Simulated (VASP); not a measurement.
# BaRhO3 (Pm-3m) in VASP: notebook, part 2 of 2

VASP 6.6.1. The steps go on from the part before.

### 3 Single point, PBEsol

This run uses another cell than the first one, of 12.08 Å³/atom.

Input file INCAR:

```
PREC = Accurate
ENCUT = 1340
EDIFF = 1E-6
ISMEAR = -1
SIGMA = 0.1
LREAL = F
LASPH = T
NELM = 120
ALGO = Normal
ISIF = 2
LWAVE = F
LCHARG = F
GGA = PS
NBANDS = 30
GGA_COMPAT = F
```

Input file KPOINTS:

```
regular mesh
0
Gamma
  6 6 6
```

Input file POSCAR:

```
BaRhO3
1.0
    3.9236505982      0.0000000000      0.0000000000
    0.0000000000      3.9236505982      0.0000000000
    0.0000000000      0.0000000000      3.9236505982
Ba Rh O
1 1 3
Direct
    0.0000000000      0.0000000000      0.0000000000
    0.5000000000      0.5000000000      0.5000000000
    0.5000000000      0.0000000000      0.5000000000
    0.0000000000      0.5000000000      0.5000000000
    0.5000000000      0.5000000000      0.0000000000
```

Potentials or basis: VASP PAW PBE potentials, release 64 (Ba_sv, Rh_sv_GW, O_h).

Command:

```console
$ cat potpaw_PBE.64/Ba_sv/POTCAR potpaw_PBE.64/Rh_sv_GW/POTCAR potpaw_PBE.64/O_h/POTCAR > POTCAR
$ mpirun -np 1 vasp_std > vasp.out
```

OUTCAR:

```text
PREC = Accurate
   ENCUT = 1340
   EDIFF = 1E-6
   ISMEAR = -1
   LREAL = F
   LASPH = T
   NELM = 120
   ISIF = 2
   GGA = PS

 ion  position               nearest neighbor table
   1  0.000  0.000  0.000-   3 2.77   4 2.77   5 2.77   3 2.77   4 2.77   4 2.77   5 2.77   4 2.77
                             3 2.77   5 2.77   3 2.77   5 2.77   2 3.40   2 3.40   2 3.40   2 3.40
   2  0.500  0.500  0.500-   3 1.96   4 1.96   5 1.96   5 1.96   3 1.96   4 1.96   1 3.40   1 3.40
                             1 3.40   1 3.40   1 3.40   1 3.40   1 3.40   1 3.40
   3  0.500  0.000  0.500-   2 1.96   2 1.96   1 2.77   1 2.77   1 2.77   1 2.77
   4  0.000  0.500  0.500-   2 1.96   2 1.96   1 2.77   1 2.77   1 2.77   1 2.77
   5  0.500  0.500  0.000-   2 1.96   2 1.96   1 2.77   1 2.77   1 2.77   1 2.77

  LATTYP: Found a simple cubic cell.
 ALAT       =     3.9236505982

  Lattice vectors:

 A1 = (   3.9236505982,   0.0000000000,   0.0000000000)
 A2 = (   0.0000000000,   3.9236505982,   0.0000000000)
 A3 = (   0.0000000000,   0.0000000000,   3.9236505982)

Analysis of symmetry for initial positions (statically):
=====================================================================
 Subroutine PRICEL returns:
 Original cell was already a primitive cell.

 Routine SETGRP: Setting up the symmetry group for a
 simple cubic supercell.

 Subroutine GETGRP returns: Found 48 space group operations
 (whereof 48 operations were pure point group operations)
 out of a pool of 48 trial point group operations.

The static configuration has the point symmetry O_h .

Analysis of symmetry for dynamics (positions and initial velocities):
=====================================================================
 Subroutine PRICEL returns:
 Original cell was already a primitive cell.

 Routine SETGRP: Setting up the symmetry group for a
 simple cubic supercell.

 Subroutine GETGRP returns: Found 48 space group operations
 (whereof 48 operations were pure point group operations)
 out of a pool of 48 trial point group operations.

The dynamic configuration has the point symmetry O_h .

 Subroutine INISYM returns: Found 48 space group operations
 (whereof 48 operations are pure point group operations),
 and found     1 'primitive' translations

----------------------------------------------------------------------------------------

                                     Primitive cell

  volume of cell :      60.4047

  direct lattice vectors                    reciprocal lattice vectors
     3.923650598  0.000000000  0.000000000     0.254864692  0.000000000  0.000000000
     0.000000000  3.923650598  0.000000000     0.000000000  0.254864692  0.000000000
     0.000000000  0.000000000  3.923650598     0.000000000  0.000000000  0.254864692

  length of vectors
     3.923650598  3.923650598  3.923650598     0.254864692  0.254864692  0.254864692

  position of ions in fractional coordinates (direct lattice)
     0.000000000  0.000000000  0.000000000
     0.500000000  0.500000000  0.500000000
     0.500000000  0.000000000  0.500000000
     0.000000000  0.500000000  0.500000000
     0.500000000  0.500000000  0.000000000

  ion indices of the primitive-cell ions
   primitive index   ion index
                 1           1
                 2           2
                 3           3
[... 27 lines left out ...]
 Found     20 irreducible k-points:

 Following reciprocal coordinates:
            Coordinates               Weight
  0.000000  0.000000  0.000000      1.000000
  0.166667  0.000000  0.000000      6.000000
  0.333333  0.000000  0.000000      6.000000
  0.500000  0.000000  0.000000      3.000000
  0.166667  0.166667  0.000000     12.000000
  0.333333  0.166667  0.000000     24.000000
[... 12 lines left out ...]
  0.500000  0.500000  0.333333      6.000000
  0.500000  0.500000  0.500000      1.000000
   k-points           NKPTS =     20   k-points in BZ     NKDIM =     20   number of bands    NBANDS=     30
   number of dos      NEDOS =    301   number of ions     NIONS =      5
   total plane-waves  NPLWV = 110592
   dimension x,y,z NGX =    48 NGY =   48 NGZ =   48
   dimension x,y,z NGXF=    96 NGYF=   96 NGZF=   96
   ions per type =               1   1   3
   NGX,Y,Z   is equivalent  to a cutoff of  20.34, 20.34, 20.34 a.u.
   NGXF,Y,Z  is equivalent  to a cutoff of  40.68, 40.68, 40.68 a.u.
 SYSTEM =  unknown system
   PREC   = accura    normal or accurate (medium, high low for compatibility)
   ISTART =      0    job   : 0-new  1-cont  2-samecut
   ICHARG =      2    charge: 1-file 2-atom 10-const
   ISPIN  =      1    spin polarized calculation?
   LNONCOLLINEAR =      F non collinear calculations
   LSORBIT =      F    spin-orbit coupling
   LASPH  =      T    aspherical Exc in radial PAW
   ENCUT  = 1340.0 eV  98.49 Ry    9.92 a.u.  11.71 11.71 11.71*2*pi/ulx,y,z
   NELM   =    120;   NELMIN=  2; NELMDL= -5     # of ELM steps
   EDIFF  = 0.1E-05   stopping-criterion for ELM
   LREAL  =      F    real-space projection
   EDIFFG = 0.1E-04   stopping-criterion for IOM
   NSW    =      0    number of steps for IOM
   IBRION =     -1    ionic relax: 0-MD 1-quasi-New 2-CG
   NFREE  =      0    steps in history (QN), initial steepest desc. (CG)
   ISIF   =      2    stress and relaxation
   ISYM   =      2    0-nonsym 1-usesym 2-fastsym
   POTIM  = 0.5000    time-step for ionic-motion
   TEBEG  =    0.0;   TEEND  =   0.0 temperature during run
   PSTRESS=    0.0 pullay stress
   NELECT =      45.0000    total number of electrons
   NUPDOWN=      -1.0000    fix difference up-down
   EMIN   =  10.00;   EMAX   =-10.00  energy-range for DOS
   EFERMI =   0.00;   METHOD = LEGACY
   ISMEAR =    -1;   SIGMA  =   0.10  broadening in eV -4-tet -1-fermi 0-gaus
   EFERMI_NEDOS =   21; number of points for ismear=-14 and -15
   IALGO  =     38    algorithm
   IMIX   =      4    mixing-type and parameters
     AMIX     =   0.40;   BMIX     =  1.00
     AMIX_MAG =   1.60;   BMIX_MAG =  1.00
  volume/ion in A,a.u.               =      12.08        81.53
  Fermi-wavevector in a.u.,A,eV,Ry     =   1.484073  2.804492 29.966471  2.202473
  Thomas-Fermi vector in A             =   2.597656
   LORBIT       =      0    0 simple, 1 ext, 2 COOP (PROOUT), +10 PAW based schemes
   GGA     = PS    functional components
   LHFCALC =     F    Hartree Fock is set to
   AEXX    =    0.0000 exact exchange contribution
   IVDW    =     0    specifies the selected vdW correction
   LEPSILON=     F    determine dielectric tensor
   LRPA    =     F    only Hartree local field effects (RPA)
 non-spin polarized calculation
  energy-cutoff  :     1340.00
  volume of cell :       60.40
 maximum number of plane-waves:      6776
 NGX is ok and might be reduce to    48
   NGX = 23   NGY = 23   NGZ = 23

 number of electron      45.0000003 magnetization

 Free energy of the ion-electron system (eV)
  ---------------------------------------------------
  ext. energy  EPLUGINS =         0.00000000
  ---------------------------------------------------
  free energy    TOTEN  =       -33.08015081 eV

  energy without entropy =      -32.93055560  energy(sigma->0) =      -33.00535321

 E-fermi :   5.9010     XC(G=0): -12.1868

 val. band max:        5.8960313597   @ k =   0.1667   0.1667   0.0000
 cond. band min:       5.9125581181   @ k =   0.5000   0.1667   0.1667
 fundamental gap:      0.0165267584
 Fermi energy:         5.9010232223

 k-point     1 :       0.0000    0.0000    0.0000
  band No.  band energies     occupation
      1     -73.9915      2.00000
      2     -41.8932      2.00000
      3     -41.8932      2.00000
      4     -41.8932      2.00000
      5     -19.9254      2.00000
      6     -12.8376      2.00000
[... 649 lines left out ...]
     29      15.4805      0.00000
     30      15.4805      0.00000

------------------------ aborting loop because EDIFF is reached ----------------------------------------

  FORCE on cell =-STRESS in cart. coord.  units (eV):
  Direction    XX          YY          ZZ          XY          YZ          ZX
  --------------------------------------------------------------------------------------
  -------------------------------------------------------------------------------------
  Total        4.1236838      4.1236838      4.1236838      0.0000000     -0.0000000      0.0000000
  in kB      109.3767373    109.3767373    109.3767373      0.0000000     -0.0000000      0.0000000
  external PRESSURE =     109.3767373 kB  Pullay stress =       0.0000000 kB

 VOLUME and BASIS-vectors are now :
 -----------------------------------------------------------------------------
  energy-cutoff  :     1340.00
  volume of cell :       60.40
      direct lattice vectors                 reciprocal lattice vectors
     3.923650598  0.000000000  0.000000000     0.254864692  0.000000000  0.000000000
     0.000000000  3.923650598  0.000000000     0.000000000  0.254864692  0.000000000
     0.000000000  0.000000000  3.923650598     0.000000000  0.000000000  0.254864692

 POSITION                                       TOTAL-FORCE (eV/Angst)
 -----------------------------------------------------------------------------------
      0.00000      0.00000      0.00000         0.000000      0.000000      0.000000
      1.96183      1.96183      1.96183         0.000000      0.000000      0.000000
      1.96183      0.00000      1.96183         0.000000      0.000000      0.000000
      0.00000      1.96183      1.96183         0.000000      0.000000      0.000000
      1.96183      1.96183      0.00000         0.000000      0.000000      0.000000
 -----------------------------------------------------------------------------------
    total drift:                                0.000000     -0.000000     -0.000000

  FREE ENERGIE OF THE ION-ELECTRON SYSTEM (eV)
  ---------------------------------------------------
  free  energy   TOTEN  =       -33.0801508108 eV

  energy  without entropy=      -32.9305555993  energy(sigma->0) =      -33.00535321
```

It took 4.2 min on 1 thread of Intel Xeon Platinum 8259CL at 2.50GHz (Skylake/Cascade Lake), shared host; peak memory 0.46 GiB.

Results:

```yaml
Free_energy: -33.0802 eV
Pressure: 10.9 GPa
Band_gap_on_the_k_mesh: zero (an odd number of electrons rules out a gap without spin polarisation)
```

Caveat: the cell stands under pressure; the PAW data sets were made with another functional, which shifts forces and pressure a little; spin-orbit coupling is left out, which moves the levels of the heavy elements; an odd number of electrons without spin polarisation forces a metal; a magnetic or distorted state may lie lower.

### 4 Single point, PBEsol

This run uses another cell than the first one, of 12.63 Å³/atom.

Input file INCAR:

```
SYSTEM = BaRhO3
  PREC = Accurate
  ENCUT = 1340
  EDIFF = 1E-6
  ISMEAR = -1
  SIGMA = 0.1
  LREAL = .False.
  LASPH = .True.
  NELM = 120
  ALGO = Normal
  ISIF = 2
  LWAVE = .False.
  LCHARG = .True.
  GGA = PS
  LELF = .True.
  LVHAR = .True.
  NBANDS = 30
  GGA_COMPAT = .False.
```

Input file KPOINTS:

```
regular mesh
0
Gamma
  6 6 6
  0 0 0
```

POSCAR: that of step 3 with these lines changed.

```diff
@@ -2,5 +2,5 @@
 1.0
-    3.9236505982      0.0000000000      0.0000000000
-    0.0000000000      3.9236505982      0.0000000000
-    0.0000000000      0.0000000000      3.9236505982
+    3.9822211825      0.0000000000      0.0000000000
+    0.0000000000      3.9822211825      0.0000000000
+    0.0000000000      0.0000000000      3.9822211825
 Ba Rh O
```

Potentials or basis: VASP PAW PBE potentials, release 64 (Ba_sv, Rh_sv_GW, O_h).

Command:

```console
$ cat potpaw_PBE.64/Ba_sv/POTCAR potpaw_PBE.64/Rh_sv_GW/POTCAR potpaw_PBE.64/O_h/POTCAR > POTCAR
$ mpirun -np 1 vasp_std > vasp.out
```

OUTCAR:

```text
SYSTEM = BaRhO3
   PREC = Accurate
   ENCUT = 1340
   EDIFF = 1E-6
   ISMEAR = -1
   LREAL = .False.
   LASPH = .True.
   NELM = 120
   ISIF = 2
   GGA = PS

 ion  position               nearest neighbor table
   1  0.000  0.000  0.000-   3 2.82   4 2.82   5 2.82   3 2.82   4 2.82   4 2.82   5 2.82   4 2.82
                             3 2.82   5 2.82   3 2.82   5 2.82   2 3.45   2 3.45   2 3.45   2 3.45
   2  0.500  0.500  0.500-   3 1.99   4 1.99   5 1.99   5 1.99   3 1.99   4 1.99   1 3.45   1 3.45
                             1 3.45   1 3.45   1 3.45   1 3.45   1 3.45   1 3.45
   3  0.500  0.000  0.500-   2 1.99   2 1.99   1 2.82   1 2.82   1 2.82   1 2.82
   4  0.000  0.500  0.500-   2 1.99   2 1.99   1 2.82   1 2.82   1 2.82   1 2.82
   5  0.500  0.500  0.000-   2 1.99   2 1.99   1 2.82   1 2.82   1 2.82   1 2.82

  LATTYP: Found a simple cubic cell.
 ALAT       =     3.9822211825

  Lattice vectors:

 A1 = (   3.9822211825,   0.0000000000,   0.0000000000)
 A2 = (   0.0000000000,   3.9822211825,   0.0000000000)
 A3 = (   0.0000000000,   0.0000000000,   3.9822211825)

Analysis of symmetry for initial positions (statically):
=====================================================================
[... 176 lines left out ...]
 cond. band min:       5.3653209433   @ k =   0.5000   0.0000   0.0000
 fundamental gap:      0.0389206655
 Fermi energy:         5.3571275479

 k-point     1 :       0.0000    0.0000    0.0000
  band No.  band energies     occupation
      1     -74.3872      2.00000
      2     -42.2721      2.00000
      3     -42.2721      2.00000
      4     -42.2721      2.00000
      5     -20.4186      2.00000
      6     -13.1055      2.00000
[... 649 lines left out ...]
     29      14.7402      0.00000
     30      14.7402      0.00000

------------------------ aborting loop because EDIFF is reached ----------------------------------------

  FORCE on cell =-STRESS in cart. coord.  units (eV):
  Direction    XX          YY          ZZ          XY          YZ          ZX
  --------------------------------------------------------------------------------------
  -------------------------------------------------------------------------------------
  Total        0.9028541      0.9028541      0.9028541     -0.0000000     -0.0000000     -0.0000000
  in kB       22.9061462     22.9061462     22.9061462     -0.0000000     -0.0000000     -0.0000000
  external PRESSURE =      22.9061462 kB  Pullay stress =       0.0000000 kB

 VOLUME and BASIS-vectors are now :
 -----------------------------------------------------------------------------
  energy-cutoff  :     1340.00
  volume of cell :       63.15
      direct lattice vectors                 reciprocal lattice vectors
     3.982221183  0.000000000  0.000000000     0.251116137  0.000000000  0.000000000
     0.000000000  3.982221183  0.000000000     0.000000000  0.251116137  0.000000000
     0.000000000  0.000000000  3.982221183     0.000000000  0.000000000  0.251116137

 POSITION                                       TOTAL-FORCE (eV/Angst)
 -----------------------------------------------------------------------------------
      0.00000      0.00000      0.00000         0.000000      0.000000      0.000000
      1.99111      1.99111      1.99111         0.000000      0.000000      0.000000
      1.99111      0.00000      1.99111         0.000000      0.000000      0.000000
      0.00000      1.99111      1.99111         0.000000      0.000000      0.000000
      1.99111      1.99111      0.00000         0.000000      0.000000      0.000000
 -----------------------------------------------------------------------------------
    total drift:                                0.000000     -0.000000     -0.000000

  FREE ENERGIE OF THE ION-ELECTRON SYSTEM (eV)
  ---------------------------------------------------
  free  energy   TOTEN  =       -33.1949944692 eV

  energy  without entropy=      -33.0293334760  energy(sigma->0) =      -33.11216397
```

It took 4.4 min on 1 thread of Intel Xeon Platinum 8488C (Sapphire Rapids), shared host; peak memory 0.45 GiB.

What came out:

* Free energy: -33.1950 eV
* Pressure: 2.3 GPa
* Band gap on the k mesh: zero (an odd number of electrons rules out a gap without spin polarisation)

Levels at points of the mesh, in eV from the Fermi level:
| k point | band 21 | band 22 | band 23 | band 24 | band 25 | band 26 |
| --- | --- | --- | --- | --- | --- | --- |
| (0.00, 0.00, 0.00) | -1.61 | -1.61 | -1.61 | -0.78 | -0.78 | 3.91 |
| (0.50, 0.00, 0.00) | -2.31 | -0.77 | 0.01 | 0.01 | 2.36 | 5.97 |
| (0.50, 0.50, 0.00) | -0.18 | -0.18 | 0.06 | 0.66 | 4.92 | 6.72 |
| (0.50, 0.50, 0.50) | 0.63 | 0.63 | 0.63 | 4.92 | 4.92 | 5.53 |

Caveat: the PAW data sets were made with another functional, which shifts forces and pressure a little; spin-orbit coupling is left out, which moves the levels of the heavy elements; an odd number of electrons without spin polarisation forces a metal; a magnetic or distorted state may lie lower.

### 5 Overview

```tsv
cell	gap on the mesh (eV)	pressure (GPa)
a = 4.039 Å, 5 atoms	none	-4.4
a = 3.924 Å, 5 atoms	none	10.9
a = 3.982 Å, 5 atoms	none	2.3
```

Alike in all rows: task single point; level PBEsol; potentials or basis VASP PAW PBE potentials, release 64 (Ba_sv, Rh_sv_GW, O_h); no spin polarisation; k mesh 6 × 6 × 6; cutoff (eV) 1340; smearing fermi-dirac 0.1 eV.

Caveats: the PAW data sets were made with another functional, which shifts forces and pressure a little; spin-orbit coupling is left out, which moves the levels of the heavy elements; an odd number of electrons without spin polarisation forces a metal; a magnetic or distorted state may lie lower; the cell stands under tension (at least some runs); the cell stands under pressure (at least some runs).

Total energies depend on the potentials used, so only differences within one code and one set of settings carry meaning.

The gap in the log of VASP goes by the Fermi energy; the results here count the filled bands.